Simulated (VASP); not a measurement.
# FeP: what a Hubbard U does to the moments, part 2 of 2

How do the moments of FeP change with U? The starting structure is a measured crystal structure from the Crystallography Open Database. The reference starts from antiferromagnetic moments, in one pattern that fits into this cell.

VASP 6.6.1.

Results so far: PBEsol 0.71 μB on Fe; PBEsol+U (Fe d 2 eV) 1.36 μB on Fe.

### 4. Run with PBEsol+U (Fe d 4 eV) (continued)

Level of this step: PBEsol, DFT+U (Fe d 4 eV), spin-polarised from an antiferromagnetic start; plane waves and PAW (Fe, P) (VASP).

Parts of OUTCAR (step 4):

```text
  Total        0.6674801     -0.5877650     -0.6113496      0.0000000      0.0000000      0.0000000
  in kB       11.5066589    -10.1324538    -10.5390275      0.0000000      0.0000000      0.0000000
  external PRESSURE =      -3.0549408 kB  Pullay stress =       0.0000000 kB

 POSITION                                       TOTAL-FORCE (eV/Angst)
 -----------------------------------------------------------------------------------
      2.56756      2.31975      1.73790        -0.006698     -0.000000      0.058580
      2.61944      0.77325      4.05510         0.006698     -0.000000     -0.058580
      0.02594      0.77325      4.63440         0.006698      0.000000      0.058580
      5.16106      2.31975      1.15860        -0.006698     -0.000000     -0.058580
      1.60797      2.31975      5.38749        -0.241345      0.000000      0.021506
      3.57903      0.77325      0.40551         0.241345     -0.000000     -0.021506
      0.98553      0.77325      2.49099         0.241345     -0.000000      0.021506
      4.20147      2.31975      3.30201        -0.241345     -0.000000     -0.021506
 -----------------------------------------------------------------------------------
    total drift:                                0.000000     -0.000000     -0.000000

  FREE ENERGIE OF THE ION-ELECTRON SYSTEM (eV)
  ---------------------------------------------------
  free  energy   TOTEN  =       -49.5040394859 eV

  energy  without entropy=      -49.5048380115  energy(sigma->0) =      -49.50430566

 magnetization (x)
# of ion       s       p       d       tot
------------------------------------------
    1        0.021   0.028   1.953   2.003
    2       -0.021  -0.028  -1.953  -2.003
    3        0.021   0.028   1.953   2.003
    4       -0.021  -0.028  -1.953  -2.003
    5        0.006  -0.003   0.000   0.003
    6       -0.006   0.003   0.000  -0.003
    7        0.006  -0.003   0.000   0.003
    8       -0.006   0.003   0.000  -0.003
--------------------------------------------------
tot          0.000   0.000   0.000   0.000

[... 2 parts as in an earlier step ...]

[... 1 further part left out ...]
[key lines of the parts left out:]
E-fermi :   9.1220
```

PBEsol+U (Fe d 4 eV): the moments inside the Fe spheres have a mean size of 2.00 μB, and the cell carries 0.00 μB, with no gap.

### 5. Run with PBEsol+U (Fe d 6 eV)

Against step 2 the input has LDAU = .TRUE., LDAUTYPE = 2, LDAUL = 2 -1, LDAUU = 6 0, LDAUJ = 0 0, LDAUPRINT = 1 and LASPH = .TRUE..

INCAR reads:

```
SYSTEM = FeP
PREC = Accurate
ENCUT = 400
EDIFF = 1E-06
NELM = 150
ISMEAR = 1
SIGMA = 0.15
LREAL = .FALSE.
ALGO = Normal
GGA = PS
NBANDS = 38
ISPIN = 2
MAGMOM = 3 -3 3 -3 0 0 0 0
LDAU = .TRUE.
LDAUTYPE = 2
LDAUL = 2 -1
LDAUU = 6 0
LDAUJ = 0 0
LDAUPRINT = 1
LASPH = .TRUE.
LMAXMIX = 4
LORBIT = 11
LWAVE = .FALSE.
LCHARG = .FALSE.
KPAR = 4
```

POSCAR reads:

```
FeP
1.0
    5.1870000000      0.0000000000      0.0000000000
    0.0000000000      3.0930000000      0.0000000000
    0.0000000000      0.0000000000      5.7930000000
Fe P
4 4
Direct
    0.4950000000      0.7500000000      0.3000000000
    0.5050000000      0.2500000000      0.7000000000
    0.0050000000      0.2500000000      0.8000000000
    0.9950000000      0.7500000000      0.2000000000
    0.3100000000      0.7500000000      0.9300000000
    0.6900000000      0.2500000000      0.0700000000
    0.1900000000      0.2500000000      0.4300000000
    0.8100000000      0.7500000000      0.5700000000
```

KPOINTS reads:

```
Automatic mesh
0
Gamma
6 10 6
0 0 0
```

The projector-augmented-wave data sets are Fe and P (PBE family, release 64).

Run with:

```sh
> mpirun -np 4 vasp_std
```

Log:

```text
[... set-up lines as in an earlier step ...]
 entering main loop
       N       E                     dE             d eps       ncg     rms          rms(c)
DAV:   1     0.385914663216E+03    0.38591E+03   -0.18323E+04 14592   0.125E+03
DAV:   2    -0.682742932081E+01   -0.39274E+03   -0.37525E+03 14592   0.330E+02
DAV:   3    -0.459063708106E+02   -0.39079E+02   -0.37131E+02 16934   0.125E+02
DAV:   4    -0.479682208772E+02   -0.20619E+01   -0.20327E+01 19244   0.271E+01
[...]
DAV:  24    -0.437340582677E+02   -0.25305E-05   -0.13190E-05 14732   0.226E-02    0.247E-03
DAV:  25    -0.437340594492E+02   -0.11815E-05   -0.10382E-05 15162   0.176E-02    0.157E-03
DAV:  26    -0.437340597114E+02   -0.26215E-06   -0.19358E-06 10740   0.917E-03
   1 F= -.43734060E+02 E0= -.43734584E+02  d E =0.157197E-02  mag=    -0.0000
```

Wall time 4.2 min (4 MPI ranks of AMD EPYC 7R43, shared host); peak memory 1.6 GiB; 17 min of CPU time.

Parts of OUTCAR (step 5):

```text
  Total        5.3247622      5.7856675      5.7116517      0.0000000      0.0000000      0.0000000
  in kB       91.7933253     99.7388498     98.4628957      0.0000000      0.0000000      0.0000000
  external PRESSURE =      96.6650236 kB  Pullay stress =       0.0000000 kB

 POSITION                                       TOTAL-FORCE (eV/Angst)
 -----------------------------------------------------------------------------------
      2.56756      2.31975      1.73790        -0.130643      0.000000      0.189344
      2.61944      0.77325      4.05510         0.130643     -0.000000     -0.189344
      0.02594      0.77325      4.63440         0.130643      0.000000      0.189344
      5.16106      2.31975      1.15860        -0.130643      0.000000     -0.189344
      1.60797      2.31975      5.38749        -0.123635      0.000000      0.054339
      3.57903      0.77325      0.40551         0.123635      0.000000     -0.054339
      0.98553      0.77325      2.49099         0.123635      0.000000      0.054339
      4.20147      2.31975      3.30201        -0.123635     -0.000000     -0.054339
 -----------------------------------------------------------------------------------
    total drift:                                0.000000     -0.000000     -0.000000

  FREE ENERGIE OF THE ION-ELECTRON SYSTEM (eV)
  ---------------------------------------------------
  free  energy   TOTEN  =       -43.7340597114 eV

  energy  without entropy=      -43.7356316795  energy(sigma->0) =      -43.73458370

 magnetization (x)
# of ion       s       p       d       tot
------------------------------------------
    1        0.025   0.031   2.393   2.450
    2       -0.025  -0.031  -2.393  -2.450
    3        0.025   0.031   2.393   2.450
    4       -0.025  -0.031  -2.393  -2.450
    5        0.008  -0.007   0.000   0.001
    6       -0.008   0.007   0.000  -0.001
    7        0.008  -0.007   0.000   0.001
    8       -0.008   0.007   0.000  -0.001
--------------------------------------------------
tot          0.000   0.000  -0.000  -0.000

[... 2 parts as in an earlier step ...]

[... 1 further part left out ...]
[key lines of the parts left out:]
E-fermi :   9.3696
```

PBEsol+U (Fe d 6 eV): the moments inside the Fe spheres have a mean size of 2.45 μB, and the cell carries 0.00 μB, with no gap.

### 6. Comparison

| run | mean size of the moment on Fe (μB) | cell (μB) | gap on the mesh (eV) | core minutes |
| --- | --- | --- | --- | --- |
| PBEsol | 0.71 | 0.0 | none | 15.4 |
| PBEsol+U (Fe d 2 eV) | 1.36 | 0.0 | none | 12.6 |
| PBEsol+U (Fe d 4 eV) | 2.0 | 0.0 | none | 16.1 |
| PBEsol+U (Fe d 6 eV) | 2.45 | 0.0 | none | 16.7 |

Core minutes are wall time times ranks of the run shown, on a shared host.

### 7. What came out

* mean size of the moment on Fe, PBEsol: 0.71 μB
* mean size of the moment on Fe, PBEsol+U (Fe d 2 eV): 1.36 μB
* mean size of the moment on Fe, PBEsol+U (Fe d 4 eV): 2.00 μB
* mean size of the moment on Fe, PBEsol+U (Fe d 6 eV): 2.45 μB

**Reading.** In order of rising U the Fe moment is 0.71, 1.36, 2.00, 2.45 μB, and no run opens a gap in this antiferromagnetic order. DFT+U can end in one of several states, and no search among them was made. LASPH is on in some of these runs and off in others, which adds a little to the differences. Orbital moments aren't included. Experiment finds antiferromagnetic order in this phase at low temperature (arxiv:2003.10968), which need not be an order tried here. Moments are counted inside the PAW spheres, so the part between the atoms is missing from them. The magnetic order was set by hand and not searched for; longer or canted orders weren't tried. Further runs on this material are not shown.

[Lines on the potential files, build, host, timing and source positions are cut from VASP's logs without a mark.]

[Logs are printed without paths, hosts, clocks, repeated set-up lines and the standing remarks that a program may print on its own settings, such as how far it seeks lower states.]

[Hosts, paths, dates, database ids (printed as entryN), source tags and the programs' standing remarks are cut or masked in the printed files.]
